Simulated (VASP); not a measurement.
# Ag3Au (Pm-3m) in VASP: further runs

The runs below take Ag3Au through single point, with r2SCAN.

All numbers are computed with VASP 6.6.1; they aren't measurements. Logs are shortened: lines on timing, memory, paths and dates and some standing lists are left out, and cuts for length are marked.

## 1. The cell of the first run

Symmetry: Pm-3m, No. 221, cubic system. The conventional cell has a = 4.145 Å, b = 4.145 Å, c = 4.145 Å, α = 90.00°, β = 90.00°, γ = 90.00°. Ag (site symmetry 4/mmm) has 8 Ag at 2.93 Å and 4 Au at 2.93 Å within 3.9 Å. Within 3.9 Å of Au (site symmetry m-3m) lie 12 Ag at 2.93 Å.

## 2. Single point, r2SCAN

POSCAR reads:

```
Ag3Au
1.0
    4.1450705160      0.0000000000      0.0000000000
    0.0000000000      4.1450705160      0.0000000000
    0.0000000000      0.0000000000      4.1450705160
Ag Au
3 1
Direct
    0.5000000000      0.0000000000      0.5000000000
    0.0000000000      0.5000000000      0.5000000000
    0.5000000000      0.5000000000      0.0000000000
    0.0000000000      0.0000000000      0.0000000000
```

INCAR.step1 reads:

```
PREC     = Accurate       # precision mode
ENCUT    = 520            # plane-wave cutoff, eV
ISMEAR   = 1              # smearing method
SIGMA    = 0.1            # smearing width, eV
LREAL    = F              # projectors in reciprocal space
LASPH    = T              # aspherical terms in the spheres
NELM     = 80             # most SCF steps
NBANDS   = 30             # bands
GGA      = PE             # functional
ALGO     = Normal         # electronic algorithm
EDIFF    = 1E-4           # SCF threshold, eV
LWAVE    = T              # write WAVECAR
LCHARG   = F              # write CHGCAR
```

INCAR.step2 reads:

```
PREC     = Accurate       # precision mode
ENCUT    = 520            # plane-wave cutoff, eV
EDIFF    = 1E-7           # SCF threshold, eV
ISMEAR   = 1              # smearing method
SIGMA    = 0.1            # smearing width, eV
LREAL    = F              # projectors in reciprocal space
LASPH    = T              # aspherical terms in the spheres
NELM     = 80             # most SCF steps
ALGO     = Normal         # electronic algorithm
ISIF     = 2              # what is computed and relaxed
LWAVE    = F              # write WAVECAR
LCHARG   = F              # write CHGCAR
METAGGA  = R2SCAN         # meta-GGA
LMIXTAU  = T            
NBANDS   = 30             # bands
ISTART   = 1
```

KPOINTS reads:

```
Automatic mesh
0
Gamma
  6 6 6
```

Potentials or basis: VASP PAW PBE potentials, release 64 (Ag, Au).

Run with:

```bash
$ cat potpaw_PBE.64/Ag/POTCAR potpaw_PBE.64/Au/POTCAR > POTCAR
$ cp INCAR.step1 INCAR
$ mpirun -np 1 vasp_std > vasp.out
$ cp INCAR.step2 INCAR
$ mpirun -np 1 vasp_std > vasp.out
```

OUTCAR:

```text
PREC = Accurate
   ENCUT = 520
   EDIFF = 1E-7
   ISMEAR = 1
   LREAL = F
   LASPH = T
   NELM = 80
   ISIF = 2
   METAGGA = R2SCAN
   ISTART = 1

 ion  position               nearest neighbor table
   1  0.500  0.000  0.500-   2 2.93   3 2.93   4 2.93   3 2.93   4 2.93   2 2.93   3 2.93   3 2.93
                             2 2.93   4 2.93   4 2.93   2 2.93
   2  0.000  0.500  0.500-   1 2.93   3 2.93   4 2.93   3 2.93   4 2.93   1 2.93   4 2.93   4 2.93
                             1 2.93   3 2.93   3 2.93   1 2.93
   3  0.500  0.500  0.000-   1 2.93   2 2.93   4 2.93   1 2.93   2 2.93   1 2.93   4 2.93   1 2.93
                             2 2.93   4 2.93   2 2.93   4 2.93
   4  0.000  0.000  0.000-   1 2.93   2 2.93   3 2.93   1 2.93   2 2.93   2 2.93   3 2.93   2 2.93
                             1 2.93   3 2.93   1 2.93   3 2.93

  LATTYP: Found a simple cubic cell.
 ALAT       =     4.1450705160

  Lattice vectors:

 A1 = (   4.1450705160,   0.0000000000,   0.0000000000)
 A2 = (   0.0000000000,   4.1450705160,   0.0000000000)
 A3 = (   0.0000000000,   0.0000000000,   4.1450705160)

Analysis of symmetry for initial positions (statically):
=====================================================================
 Subroutine PRICEL returns:
 Original cell was already a primitive cell.

 Routine SETGRP: Setting up the symmetry group for a
 simple cubic supercell.

 Subroutine GETGRP returns: Found 48 space group operations
 (whereof 48 operations were pure point group operations)
 out of a pool of 48 trial point group operations.

The static configuration has the point symmetry O_h .

Analysis of symmetry for dynamics (positions and initial velocities):
=====================================================================
 Subroutine PRICEL returns:
 Original cell was already a primitive cell.

 Routine SETGRP: Setting up the symmetry group for a
 simple cubic supercell.

 Subroutine GETGRP returns: Found 48 space group operations
 (whereof 48 operations were pure point group operations)
 out of a pool of 48 trial point group operations.

The dynamic configuration has the point symmetry O_h .

 Subroutine INISYM returns: Found 48 space group operations
 (whereof 48 operations are pure point group operations),
 and found     1 'primitive' translations

[... 92 lines left out ...]
   NELM   =     80;   NELMIN=  2; NELMDL=  0     # of ELM steps
   EDIFF  = 0.1E-06   stopping-criterion for ELM
   LREAL  =      F    real-space projection
   EDIFFG = 0.1E-05   stopping-criterion for IOM
   NSW    =      0    number of steps for IOM
   IBRION =     -1    ionic relax: 0-MD 1-quasi-New 2-CG
   NFREE  =      0    steps in history (QN), initial steepest desc. (CG)
   ISIF   =      2    stress and relaxation
   ISYM   =      2    0-nonsym 1-usesym 2-fastsym
   POTIM  = 0.5000    time-step for ionic-motion
   TEBEG  =    0.0;   TEEND  =   0.0 temperature during run
   PSTRESS=    0.0 pullay stress
   NELECT =      44.0000    total number of electrons
   NUPDOWN=      -1.0000    fix difference up-down
   EMIN   =  10.00;   EMAX   =-10.00  energy-range for DOS
   EFERMI =   0.00;   METHOD = LEGACY
   ISMEAR =     1;   SIGMA  =   0.10  broadening in eV -4-tet -1-fermi 0-gaus
   EFERMI_NEDOS =   21; number of points for ismear=-14 and -15
   IALGO  =     38    algorithm
   IMIX   =      4    mixing-type and parameters
     AMIX     =   0.40;   BMIX     =  1.00
     AMIX_MAG =   1.60;   BMIX_MAG =  1.00
  volume/ion in A,a.u.               =      17.80       120.15
  Fermi-wavevector in a.u.,A,eV,Ry     =   1.394314  2.634871 26.451228  1.944110
  Thomas-Fermi vector in A             =   2.517875
   LORBIT       =      0    0 simple, 1 ext, 2 COOP (PROOUT), +10 PAW based schemes
   METAGGA = R2SCAN    functional components
   LHFCALC =     F    Hartree Fock is set to
   AEXX    =    0.0000 exact exchange contribution
   IVDW    =     0    specifies the selected vdW correction
   LEPSILON=     F    determine dielectric tensor
   LRPA    =     F    only Hartree local field effects (RPA)
 non-spin polarized calculation
 Methfessel and Paxton  Order N= 1 SIGMA  =   0.10
  energy-cutoff  :      520.00
  volume of cell :       71.22
 maximum number of plane-waves:      1936
 NGX is ok and might be reduce to    32
   NGX = 15   NGY = 15   NGZ = 15

 number of electron      44.0000011 magnetization

 Free energy of the ion-electron system (eV)
  ---------------------------------------------------
  ext. energy  EPLUGINS =         0.00000000
  ---------------------------------------------------
  free energy    TOTEN  =      -114.84854972 eV

  energy without entropy =     -114.84511172  energy(sigma->0) =     -114.84740372

 E-fermi :   7.9843     XC(G=0): -12.8240

 val. band max:        7.9460137180   @ k =   0.3333   0.3333   0.1667
 cond. band min:       8.0178042873   @ k =   0.5000   0.5000   0.1667
 fundamental gap:      0.0717905692
 Fermi energy:         7.9843262924

 k-point     1 :       0.0000    0.0000    0.0000
  band No.  band energies     occupation
      1      -0.1818      2.00000
      2       1.4540      2.00000
      3       1.4622      2.00000
      4       1.4622      2.00000
      5       1.5874      2.00000
      6       1.5874      2.00000
[... 649 lines left out ...]
     29      23.5680      0.00000
     30      23.5688      0.00000

------------------------ aborting loop because EDIFF is reached ----------------------------------------

  FORCE on cell =-STRESS in cart. coord.  units (eV):
  Direction    XX          YY          ZZ          XY          YZ          ZX
  --------------------------------------------------------------------------------------
  -------------------------------------------------------------------------------------
  Total       -1.1957272     -1.1957272     -1.1957272      0.0000000     -0.0000000      0.0000000
  in kB      -26.8996677    -26.8996677    -26.8996677      0.0000000     -0.0000000      0.0000000
  external PRESSURE =     -26.8996677 kB  Pullay stress =       0.0000000 kB

 VOLUME and BASIS-vectors are now :
 -----------------------------------------------------------------------------
  energy-cutoff  :      520.00
  volume of cell :       71.22
      direct lattice vectors                 reciprocal lattice vectors
     4.145070516  0.000000000  0.000000000     0.241250419  0.000000000  0.000000000
     0.000000000  4.145070516  0.000000000     0.000000000  0.241250419  0.000000000
     0.000000000  0.000000000  4.145070516     0.000000000  0.000000000  0.241250419

 POSITION                                       TOTAL-FORCE (eV/Angst)
 -----------------------------------------------------------------------------------
      2.07254      0.00000      2.07254         0.000000      0.000000      0.000000
      0.00000      2.07254      2.07254         0.000000      0.000000      0.000000
      2.07254      2.07254      0.00000         0.000000      0.000000      0.000000
      0.00000      0.00000      0.00000         0.000000      0.000000      0.000000
 -----------------------------------------------------------------------------------
    total drift:                                0.000000     -0.000000     -0.000000

  FREE ENERGIE OF THE ION-ELECTRON SYSTEM (eV)
  ---------------------------------------------------
  free  energy   TOTEN  =      -114.8485497189 eV

  energy  without entropy=     -114.8451117224  energy(sigma->0) =     -114.84740372
```

OSZICAR.step1:

```text
N       E                     dE             d eps       ncg     rms          rms(c)
DAV:   1     0.293797255093E+03    0.29380E+03   -0.22807E+04  1200   0.144E+03
DAV:   2    -0.586699116594E+01   -0.29966E+03   -0.28521E+03  1284   0.330E+02
DAV:   3    -0.124974740059E+02   -0.66305E+01   -0.65857E+01  1326   0.537E+01
DAV:   4    -0.125262155666E+02   -0.28742E-01   -0.28737E-01  1284   0.359E+00
DAV:   5    -0.125264934046E+02   -0.27784E-03   -0.27783E-03  1362   0.380E-01    0.107E+01
DAV:   6    -0.115643006633E+02    0.96219E+00   -0.27673E+00  1266   0.129E+01    0.706E+00
DAV:   7    -0.115299485699E+02    0.34352E-01   -0.58832E-02  1326   0.212E+00    0.395E+00
DAV:   8    -0.115204724262E+02    0.94761E-02   -0.89298E-03  1296   0.938E-01    0.265E-01
DAV:   9    -0.115202144977E+02    0.25793E-03   -0.83623E-04  1344   0.442E-01    0.861E-02
DAV:  10    -0.115202435001E+02   -0.29002E-04   -0.14966E-04   786   0.761E-02
   1 F= -.11520244E+02 E0= -.11518437E+02  d E =-.542092E-02
```

Wall time 51 s (1 thread of Intel Xeon 6975P-C (Granite Rapids), shared host); peak memory 0.2 GiB.

Results:

| Item | Value |
| --- | --- |
| Free energy | -114.8485 eV |
| Pressure | -2.7 GPa |
| Band gap on the k mesh | zero (bands 22 and 23 overlap by 2.34 eV) |

Caveat: the PAW data sets were made with another functional, which shifts forces and pressure a little; spin-orbit coupling is left out, which moves the levels of the heavy elements.

## 3. Single point, r2SCAN

This run uses another cell than the first one, of 18.24 Å³/atom.

POSCAR reads:

```
Ag3Au
1.0
    4.1784999477      0.0000000000      0.0000000000
    0.0000000000      4.1784999477      0.0000000000
    0.0000000000      0.0000000000      4.1784999477
Ag Au
3 1
Direct
    0.5000000000      0.0000000000      0.5000000000
    0.0000000000      0.5000000000      0.5000000000
    0.5000000000      0.5000000000      0.0000000000
    0.0000000000      0.0000000000      0.0000000000
```

INCAR.step1, as its differences from that of step 2:

```diff
@@ -6,3 +6,3 @@
 LASPH    = T              # aspherical terms in the spheres
-NELM     = 80             # most SCF steps
+NELM     = 100            # most SCF steps
 NBANDS   = 30             # bands
```

INCAR.step2, as its differences from that of step 2:

```diff
@@ -2,3 +2,3 @@
 ENCUT    = 520            # plane-wave cutoff, eV
-EDIFF    = 1E-7           # SCF threshold, eV
+EDIFF    = 1E-6           # SCF threshold, eV
 ISMEAR   = 1              # smearing method
@@ -7,3 +7,3 @@
 LASPH    = T              # aspherical terms in the spheres
-NELM     = 80             # most SCF steps
+NELM     = 100            # most SCF steps
 ALGO     = Normal         # electronic algorithm
```

KPOINTS is that of step 2.

Potentials or basis: VASP PAW PBE potentials, release 64 (Ag, Au).

Run with:

```bash
$ cat potpaw_PBE.64/Ag/POTCAR potpaw_PBE.64/Au/POTCAR > POTCAR
$ cp INCAR.step1 INCAR
$ mpirun -np 1 vasp_std > vasp.out
$ cp INCAR.step2 INCAR
$ mpirun -np 1 vasp_std > vasp.out
```

OUTCAR:

```text
PREC = Accurate
   ENCUT = 520
   EDIFF = 1E-6
   ISMEAR = 1
   LREAL = F
   LASPH = T
   NELM = 100
   ISIF = 2
   METAGGA = R2SCAN
   ISTART = 1

 ion  position               nearest neighbor table
   1  0.500  0.000  0.500-   2 2.95   3 2.95   4 2.95   3 2.95   4 2.95   2 2.95   3 2.95   3 2.95
                             2 2.95   4 2.95   4 2.95   2 2.95
   2  0.000  0.500  0.500-   1 2.95   3 2.95   4 2.95   3 2.95   4 2.95   1 2.95   4 2.95   4 2.95
                             1 2.95   3 2.95   3 2.95   1 2.95
   3  0.500  0.500  0.000-   1 2.95   2 2.95   4 2.95   1 2.95   2 2.95   1 2.95   4 2.95   1 2.95
                             2 2.95   4 2.95   2 2.95   4 2.95
   4  0.000  0.000  0.000-   1 2.95   2 2.95   3 2.95   1 2.95   2 2.95   2 2.95   3 2.95   2 2.95
                             1 2.95   3 2.95   1 2.95   3 2.95

  LATTYP: Found a simple cubic cell.
 ALAT       =     4.1784999477

  Lattice vectors:

 A1 = (   4.1784999477,   0.0000000000,   0.0000000000)
 A2 = (   0.0000000000,   4.1784999477,   0.0000000000)
 A3 = (   0.0000000000,   0.0000000000,   4.1784999477)

Analysis of symmetry for initial positions (statically):
=====================================================================
 Subroutine PRICEL returns:
 Original cell was already a primitive cell.

 Routine SETGRP: Setting up the symmetry group for a
 simple cubic supercell.

 Subroutine GETGRP returns: Found 48 space group operations
 (whereof 48 operations were pure point group operations)
 out of a pool of 48 trial point group operations.

The static configuration has the point symmetry O_h .

Analysis of symmetry for dynamics (positions and initial velocities):
=====================================================================
 Subroutine PRICEL returns:
 Original cell was already a primitive cell.

[... 122 lines left out ...]
   EFERMI_NEDOS =   21; number of points for ismear=-14 and -15
   IALGO  =     38    algorithm
   IMIX   =      4    mixing-type and parameters
     AMIX     =   0.40;   BMIX     =  1.00
     AMIX_MAG =   1.60;   BMIX_MAG =  1.00
  volume/ion in A,a.u.               =      18.24       123.08
  Fermi-wavevector in a.u.,A,eV,Ry     =   1.383159  2.613791 26.029684  1.913128
  Thomas-Fermi vector in A             =   2.507783
   LORBIT       =      0    0 simple, 1 ext, 2 COOP (PROOUT), +10 PAW based schemes
   METAGGA = R2SCAN    functional components
   LHFCALC =     F    Hartree Fock is set to
   AEXX    =    0.0000 exact exchange contribution
   IVDW    =     0    specifies the selected vdW correction
   LEPSILON=     F    determine dielectric tensor
   LRPA    =     F    only Hartree local field effects (RPA)
 non-spin polarized calculation
 Methfessel and Paxton  Order N= 1 SIGMA  =   0.10
  energy-cutoff  :      520.00
  volume of cell :       72.96
 maximum number of plane-waves:      1984
 NGX is ok and might be reduce to    32
   NGX = 15   NGY = 15   NGZ = 15

 number of electron      44.0000033 magnetization

 Free energy of the ion-electron system (eV)
  ---------------------------------------------------
  ext. energy  EPLUGINS =         0.00000000
  ---------------------------------------------------
  free energy    TOTEN  =      -114.80798938 eV

  energy without entropy =     -114.80551051  energy(sigma->0) =     -114.80716309

 E-fermi :   7.6505     XC(G=0): -12.6582

 val. band max:        7.6111604726   @ k =   0.5000   0.5000   0.3333
 cond. band min:       7.6789886620   @ k =   0.5000   0.5000   0.1667
 fundamental gap:      0.0678281894
 Fermi energy:         7.6504784983

 k-point     1 :       0.0000    0.0000    0.0000
  band No.  band energies     occupation
      1      -0.3123      2.00000
      2       1.2810      2.00000
      3       1.3049      2.00000
      4       1.3049      2.00000
      5       1.4167      2.00000
      6       1.4167      2.00000
[... 649 lines left out ...]
     29      23.1912      0.00000
     30      23.1913      0.00000

------------------------ aborting loop because EDIFF is reached ----------------------------------------

  FORCE on cell =-STRESS in cart. coord.  units (eV):
  Direction    XX          YY          ZZ          XY          YZ          ZX
  --------------------------------------------------------------------------------------
  -------------------------------------------------------------------------------------
  Total       -2.2199566     -2.2199566     -2.2199566     -0.0000000     -0.0000000     -0.0000000
  in kB      -48.7521606    -48.7521606    -48.7521606     -0.0000000     -0.0000000     -0.0000000
  external PRESSURE =     -48.7521606 kB  Pullay stress =       0.0000000 kB

 VOLUME and BASIS-vectors are now :
 -----------------------------------------------------------------------------
  energy-cutoff  :      520.00
  volume of cell :       72.96
      direct lattice vectors                 reciprocal lattice vectors
     4.178499948  0.000000000  0.000000000     0.239320333  0.000000000  0.000000000
     0.000000000  4.178499948  0.000000000     0.000000000  0.239320333  0.000000000
     0.000000000  0.000000000  4.178499948     0.000000000  0.000000000  0.239320333

 POSITION                                       TOTAL-FORCE (eV/Angst)
 -----------------------------------------------------------------------------------
      2.08925      0.00000      2.08925         0.000000      0.000000      0.000000
      0.00000      2.08925      2.08925         0.000000      0.000000      0.000000
      2.08925      2.08925      0.00000         0.000000      0.000000      0.000000
      0.00000      0.00000      0.00000         0.000000      0.000000      0.000000
 -----------------------------------------------------------------------------------
    total drift:                                0.000000     -0.000000     -0.000000

  FREE ENERGIE OF THE ION-ELECTRON SYSTEM (eV)
  ---------------------------------------------------
  free  energy   TOTEN  =      -114.8079893843 eV

  energy  without entropy=     -114.8055105070  energy(sigma->0) =     -114.80716309
```

OSZICAR.step1:

```text
N       E                     dE             d eps       ncg     rms          rms(c)
DAV:   1     0.290207594468E+03    0.29021E+03   -0.22526E+04  1200   0.143E+03
DAV:   2    -0.596370807761E+01   -0.29617E+03   -0.28108E+03  1272   0.327E+02
DAV:   3    -0.124548896024E+02   -0.64912E+01   -0.64445E+01  1344   0.535E+01
DAV:   4    -0.124853890920E+02   -0.30499E-01   -0.30495E-01  1266   0.363E+00
DAV:   5    -0.124856828156E+02   -0.29372E-03   -0.29372E-03  1362   0.389E-01    0.100E+01
DAV:   6    -0.115472502758E+02    0.93843E+00   -0.27648E+00  1260   0.128E+01    0.672E+00
DAV:   7    -0.115176466841E+02    0.29604E-01   -0.50510E-02  1296   0.197E+00    0.383E+00
DAV:   8    -0.115087585044E+02    0.88882E-02   -0.83623E-03  1284   0.881E-01    0.255E-01
DAV:   9    -0.115085352752E+02    0.22323E-03   -0.77321E-04  1344   0.416E-01    0.847E-02
DAV:  10    -0.115085652912E+02   -0.30016E-04   -0.14532E-04   776   0.731E-02
   1 F= -.11508565E+02 E0= -.11506907E+02  d E =-.497495E-02
```

Wall time 42 s (1 thread of Intel Xeon 6975P-C (Granite Rapids), shared host); peak memory 0.2 GiB.

What came out:

* Free energy: -114.8080 eV
* Pressure: -4.9 GPa
* Band gap on the k mesh: zero (bands 22 and 23 overlap by 2.38 eV)

Caveat: the PAW data sets were made with another functional, which shifts forces and pressure a little; spin-orbit coupling is left out, which moves the levels of the heavy elements.

(Part 1 of 2 ends here.)
